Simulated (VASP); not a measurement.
# GdSe (Fm-3m) in VASP: single point with PBEsol+D4

Aim: the single point of GdSe with PBEsol+D4.

Everything below comes from runs of VASP 6.6.1. Logs are shortened: lines on timing, memory, paths and dates and some standing lists are left out, and cuts for length are marked.

### Step 1. The cell of the first run

It takes space group Fm-3m (No. 225, cubic). Conventional cell: a = 5.771 Å, b = 5.771 Å, c = 5.771 Å, α = 90.00°, β = 90.00°, γ = 90.00°. Within 3.8 Å of Gd (site symmetry m-3m) lie 6 Se at 2.89 Å. Within 3.8 Å of Se (site symmetry m-3m) lie 6 Gd at 2.89 Å.

### Step 2. Single point, PBEsol+D4, collinear spin, ferromagnetic start

Contents of POSCAR:

```
GdSe
1.0
    0.0000000000      2.8855000000      2.8855000000
    2.8855000000      0.0000000000      2.8855000000
    2.8855000000      2.8855000000      0.0000000000
Gd Se
1 1
Direct
    0.0000000000      0.0000000000      0.0000000000
    0.5000000000      0.5000000000      0.5000000000
```

Contents of INCAR.step1:

```
ALGO     = Normal         # electronic algorithm
EDIFF    = 1E-6           # SCF threshold, eV
ENCUT    = 520            # plane-wave cutoff, eV
GGA      = PS             # functional
GGA_COMPAT= False        
ISIF     = 2              # what is computed and relaxed
ISMEAR   = -1             # smearing method
ISPIN    = 2              # spin polarisation
IVDW     = 13             # dispersion correction
LASPH    = True           # aspherical terms in the spheres
LCHARG   = True           # write CHGCAR
LMAXMIX  = 6              # l up to which the mixer works
LORBIT   = 11             # projections on sites
LREAL    = False          # projectors in reciprocal space
LWAVE    = False          # write WAVECAR
MAGMOM   = 4.9 0          # initial moments
NBANDS   = 23             # bands
NEDOS    = 2001           # points of the DOS
NELM     = 200            # most SCF steps
PREC     = Accurate       # precision mode
SIGMA    = 0.15           # smearing width, eV
```

Contents of KPOINTS.step1:

```
k-points
0
Gamma
  7 7 7
```

Contents of INCAR.step2:

```
ALGO     = Normal         # electronic algorithm
EDIFF    = 1E-6           # SCF threshold, eV
ENCUT    = 520            # plane-wave cutoff, eV
GGA      = PS             # functional
GGA_COMPAT= False        
ICHARG   = 11             # starting density
ISIF     = 2              # what is computed and relaxed
ISMEAR   = -5             # smearing method
ISPIN    = 2              # spin polarisation
IVDW     = 13             # dispersion correction
LASPH    = True           # aspherical terms in the spheres
LCHARG   = False          # write CHGCAR
LMAXMIX  = 6              # l up to which the mixer works
LORBIT   = 10             # projections on sites
LREAL    = False          # projectors in reciprocal space
LWAVE    = False          # write WAVECAR
MAGMOM   = 4.9 0          # initial moments
NEDOS    = 1001           # points of the DOS
NELM     = 200            # most SCF steps
PREC     = Accurate       # precision mode
SIGMA    = 0.15           # smearing width, eV
```

Contents of KPOINTS.step2:

```
k-points
0
Gamma
  11 11 11
```

Potentials or basis: VASP PAW PBE potentials, release 64 (Gd, Se).

On the command line:

```bash
$ cat potpaw_PBE.64/Gd/POTCAR potpaw_PBE.64/Se/POTCAR > POTCAR
$ cp INCAR.step1 INCAR
$ cp KPOINTS.step1 KPOINTS
$ mpirun -np 1 vasp_std > vasp.out
$ cp INCAR.step2 INCAR
$ cp KPOINTS.step2 KPOINTS
$ mpirun -np 1 vasp_std > vasp.out
```

OUTCAR:

```text
EDIFF = 1E-6
   ENCUT = 520
   GGA = PS
   ICHARG = 11
   ISIF = 2
   ISMEAR = -5
   ISPIN = 2
   IVDW = 13
   LASPH = True
   LORBIT = 10
   LREAL = False
   NELM = 200
   PREC = Accurate

 ion  position               nearest neighbor table
   1  0.000  0.000  0.000-   2 2.89   2 2.89   2 2.89   2 2.89   2 2.89   2 2.89
   2  0.500  0.500  0.500-   1 2.89   1 2.89   1 2.89   1 2.89   1 2.89   1 2.89

  LATTYP: Found a face centered cubic cell.
 ALAT       =     5.7710000000

  Lattice vectors:

 A1 = (   0.0000000000,   2.8855000000,   2.8855000000)
 A2 = (   2.8855000000,   0.0000000000,   2.8855000000)
 A3 = (   2.8855000000,   2.8855000000,   0.0000000000)

Analysis of symmetry for initial positions (statically):
=====================================================================
 Subroutine PRICEL returns:
 Original cell was already a primitive cell.

 Routine SETGRP: Setting up the symmetry group for a
 face centered cubic supercell.

 Subroutine GETGRP returns: Found 48 space group operations
 (whereof 48 operations were pure point group operations)
 out of a pool of 48 trial point group operations.

The static configuration has the point symmetry O_h .

Analysis of symmetry for dynamics (positions and initial velocities):
=====================================================================
 Subroutine PRICEL returns:
 Original cell was already a primitive cell.

 Routine SETGRP: Setting up the symmetry group for a
 face centered cubic supercell.

 Subroutine GETGRP returns: Found 48 space group operations
 (whereof 48 operations were pure point group operations)
 out of a pool of 48 trial point group operations.

The dynamic configuration has the point symmetry O_h .

Analysis of structural, dynamic, and magnetic symmetry:
=====================================================================
 Subroutine PRICEL returns:
 Original cell was already a primitive cell.

 Routine SETGRP: Setting up the symmetry group for a
 face centered cubic supercell.

 Subroutine GETGRP returns: Found 48 space group operations
 (whereof 48 operations were pure point group operations)
 out of a pool of 48 trial point group operations.

The overall configuration has the point symmetry O_h .

 Subroutine INISYM returns: Found 48 space group operations
 (whereof 48 operations are pure point group operations),
 and found     1 'primitive' translations

----------------------------------------------------------------------------------------

                                     Primitive cell

  volume of cell :      48.0500

  direct lattice vectors                    reciprocal lattice vectors
     0.000000000  2.885500000  2.885500000    -0.173280194  0.173280194  0.173280194
     2.885500000  0.000000000  2.885500000     0.173280194 -0.173280194  0.173280194
     2.885500000  2.885500000  0.000000000     0.173280194  0.173280194 -0.173280194

  length of vectors
     4.080713234  4.080713234  4.080713234     0.300130100  0.300130100  0.300130100

  position of ions in fractional coordinates (direct lattice)
     0.000000000  0.000000000  0.000000000
     0.500000000  0.500000000  0.500000000

  ion indices of the primitive-cell ions
   primitive index   ion index
                 1           1
                 2           2

----------------------------------------------------------------------------------------

 KPOINTS: k-points

Automatic generation of k-mesh.
 Grid dimensions read from file:
 generate k-points for:   11   11   11

 Generating k-lattice:

  Cartesian coordinates                     Fractional coordinates (reciprocal lattice)
    -0.015752745  0.015752745  0.015752745     0.090909091  0.000000000  0.000000000
     0.015752745 -0.015752745  0.015752745     0.000000000  0.090909091  0.000000000
     0.015752745  0.015752745 -0.015752745     0.000000000  0.000000000  0.090909091

  Length of vectors
     0.027284555  0.027284555  0.027284555

  Shift w.r.t. Gamma in fractional coordinates (k-lattice)
     0.000000000  0.000000000  0.000000000

 TETIRR: Found    201 inequivalent tetrahedra from     7986

 Subroutine IBZKPT returns following result:
 ===========================================

 Found     56 irreducible k-points:

 Following reciprocal coordinates:
            Coordinates               Weight
  0.000000  0.000000  0.000000      1.000000
  0.090909  0.000000  0.000000      8.000000
  0.181818  0.000000  0.000000      8.000000
  0.272727  0.000000  0.000000      8.000000
  0.363636  0.000000  0.000000      8.000000
  0.454545  0.000000  0.000000      8.000000
[... 16 lines left out ...]
 -0.272727  0.181818  0.000000     24.000000
 -0.181818  0.181818  0.000000     12.000000
 [... further k-points ...]
   k-points           NKPTS =     56   k-points in BZ     NKDIM =     56   number of bands    NBANDS=     18
   number of dos      NEDOS =   1001   number of ions     NIONS =      2
   total plane-waves  NPLWV =  27000
   dimension x,y,z NGX =    30 NGY =   30 NGZ =   30
   dimension x,y,z NGXF=    60 NGYF=   60 NGZF=   60
   ions per type =               1   1
   NGX,Y,Z   is equivalent  to a cutoff of  12.22, 12.22, 12.22 a.u.
   NGXF,Y,Z  is equivalent  to a cutoff of  24.44, 24.44, 24.44 a.u.
 SYSTEM =  unknown system
   PREC   = accura    normal or accurate (medium, high low for compatibility)
   ISTART =      0    job   : 0-new  1-cont  2-samecut
   ICHARG =     11    charge: 1-file 2-atom 10-const
   ISPIN  =      2    spin polarized calculation?
   LNONCOLLINEAR =      F non collinear calculations
   LSORBIT =      F    spin-orbit coupling
   LASPH  =      T    aspherical Exc in radial PAW
   ENCUT  =  520.0 eV  38.22 Ry    6.18 a.u.   7.59  7.59  7.59*2*pi/ulx,y,z
   NELM   =    200;   NELMIN=  2; NELMDL=  0     # of ELM steps
   EDIFF  = 0.1E-05   stopping-criterion for ELM
   LREAL  =      F    real-space projection
   EDIFFG = 0.1E-04   stopping-criterion for IOM
   NSW    =      0    number of steps for IOM
   IBRION =     -1    ionic relax: 0-MD 1-quasi-New 2-CG
   NFREE  =      0    steps in history (QN), initial steepest desc. (CG)
   ISIF   =      2    stress and relaxation
   ISYM   =      2    0-nonsym 1-usesym 2-fastsym
   POTIM  = 0.5000    time-step for ionic-motion
   TEBEG  =    0.0;   TEEND  =   0.0 temperature during run
   PSTRESS=    0.0 pullay stress
   NELECT =      24.0000    total number of electrons
   NUPDOWN=      -1.0000    fix difference up-down
   EMIN   =  10.00;   EMAX   =-10.00  energy-range for DOS
   EFERMI =   0.00;   METHOD = LEGACY
   ISMEAR =    -5;   SIGMA  =   0.15  broadening in eV -4-tet -1-fermi 0-gaus
   EFERMI_NEDOS =   21; number of points for ismear=-14 and -15
   IALGO  =     38    algorithm
   IMIX   =      4    mixing-type and parameters
     AMIX     =   0.40;   BMIX     =  1.00
     AMIX_MAG =   1.60;   BMIX_MAG =  1.00
  volume/ion in A,a.u.               =      24.02       162.13
  Fermi-wavevector in a.u.,A,eV,Ry     =   1.298915  2.454594 22.955491  1.687181
  Thomas-Fermi vector in A             =   2.430213
   LORBIT       =     10    0 simple, 1 ext, 2 COOP (PROOUT), +10 PAW based schemes
   GGA     = PS    functional components
   LHFCALC =     F    Hartree Fock is set to
   AEXX    =    0.0000 exact exchange contribution
   IVDW    =    13    specifies the selected vdW correction
   LEPSILON=     F    determine dielectric tensor
   LRPA    =     F    only Hartree local field effects (RPA)
 spin polarized calculation
 Fermi weights with tetrahedron method with Bloechl corrections
  energy-cutoff  :      520.00
  volume of cell :       48.05
 maximum number of plane-waves:      1313

 number of electron      23.9999991 magnetization       6.7743056

 Free energy of the ion-electron system (eV)
  ---------------------------------------------------
  ext. energy  EPLUGINS =         0.00000000
  ---------------------------------------------------
  free energy    TOTEN  =       -19.75018338 eV

  energy without entropy =      -19.75018338  energy(sigma->0) =      -19.75018338

 E-fermi :   5.4504     XC(G=0): -10.6657

 val. band max:        5.4684919664   @ k =  -0.0909   0.0909   0.0000
 cond. band min:       5.4267608848   @ k =   0.3636   0.1818   0.0909
 fundamental gap:     -0.0417310816
 Fermi energy:         5.4503877649

 spin component 1

 k-point     1 :       0.0000    0.0000    0.0000
  band No.  band energies     occupation
      1     -39.9094      1.00000
      2     -17.3608      1.00000
      3     -17.3608      1.00000
      4     -17.3608      1.00000
      5      -9.4836      1.00000
      6       0.6680      1.00000
[... 10 lines left out ...]
     17       5.3009      0.82210
     18       5.3009      0.81605
[... 463 lines left out ...]
 k-point    24 :      -0.1818    0.1818    0.0000
  band No.  band energies     occupation
      1     -39.8996      1.00000
      2     -17.5639      1.00000
      3     -17.4253      1.00000
      4     -17.3675      1.00000
      5      -8.8218      1.00000
      6      -0.2480      1.00000
[... 10 lines left out ...]
     17       6.3406      0.00000
     18       6.9403      0.00000

 [... further k-points ...]

 spin component 2

 k-point     1 :       0.0000    0.0000    0.0000
  band No.  band energies     occupation
      1     -36.9072      1.00000
      2     -15.2194      1.00000
      3     -15.2194      1.00000
      4     -15.2194      1.00000
      5      -9.4479      1.00000
      6       2.4230      1.00000
[... 10 lines left out ...]
     17       6.4715      0.00000
     18       6.4717      0.00000
[... 463 lines left out ...]
 k-point    24 :      -0.1818    0.1818    0.0000
  band No.  band energies     occupation
      1     -36.8935      1.00000
      2     -15.5283      1.00000
      3     -15.3065      1.00000
      4     -15.2257      1.00000
      5      -8.6964      1.00000
      6       0.0018      1.00000
[... 10 lines left out ...]
     17       7.2601      0.00000
     18       7.6092      0.00000

 [... further k-points ...]

------------------------ aborting loop because EDIFF is reached ----------------------------------------

  DFT-D4 for vdW energy calculation

  Edisp (eV):   -0.47245

  FORCE on cell =-STRESS in cart. coord.  units (eV):
  Direction    XX          YY          ZZ          XY          YZ          ZX
  --------------------------------------------------------------------------------------
  -------------------------------------------------------------------------------------
  Total      -2.37847    -2.37847    -2.37847     0.00000     0.00000     0.00000
  in kB     -79.30773   -79.30773   -79.30773     0.00000     0.00000     0.00000
  external pressure =      -79.31 kB  Pullay stress =        0.00 kB

 VOLUME and BASIS-vectors are now :
 -----------------------------------------------------------------------------
  energy-cutoff  :      520.00
  volume of cell :       48.05
      direct lattice vectors                 reciprocal lattice vectors
     0.000000000  2.885500000  2.885500000    -0.173280194  0.173280194  0.173280194
     2.885500000  0.000000000  2.885500000     0.173280194 -0.173280194  0.173280194
     2.885500000  2.885500000  0.000000000     0.173280194  0.173280194 -0.173280194

 POSITION                                       TOTAL-FORCE (eV/Angst)
 -----------------------------------------------------------------------------------
      0.00000      0.00000      0.00000         0.000000      0.000000     -0.000000
      2.88550      2.88550      2.88550        -0.000000      0.000000      0.000000
 -----------------------------------------------------------------------------------
    total drift:                               -0.000000      0.000000      0.000000

  FREE ENERGIE OF THE ION-ELECTRON SYSTEM (eV)
  ---------------------------------------------------
  free  energy   TOTEN  =       -20.2226314337 eV

  energy  without entropy=      -20.2226314337  energy(sigma->0) =      -20.22263143

 total charge

# of ion       s       p       d       f       tot
--------------------------------------------------
    1        2.013   5.589   0.540   7.077  15.221
    2        1.433   2.475   0.044   0.000   3.951
--------------------------------------------------
tot          3.446   8.064   0.584   7.077  19.172

 magnetization (x)

# of ion       s       p       d       f       tot
--------------------------------------------------
    1       -0.006  -0.070   0.049   6.696   6.668
    2       -0.003  -0.029  -0.000   0.000  -0.032
--------------------------------------------------
tot         -0.009  -0.099   0.048   6.696   6.636
```

It took 2.9 min on 1 thread of AMD EPYC 7R13 (Zen 3), shared host; peak memory 0.22 GiB.

Results:

```yaml
Net_moment: 6.77 μB per cell
Site_moments: Gd +6.67; Se -0.03 μB
Valence_electrons_inside_the_program's_atomic_spheres: Gd 15.22; Se 3.95
Dispersion_energy_per_atom: -0.236 eV
```

Caveat: the highest band is partly filled, so the run has too few bands; the PAW data sets were made with another functional, which shifts forces and pressure a little; spin-orbit coupling is left out, which moves the levels of the heavy elements; a cell with one magnetic atom can't hold antiferromagnetic order, which such compounds often take; semilocal functionals describe open f shells poorly, which spoils levels, moments and volumes. The state reached can hang on the start; a lower one may exist.
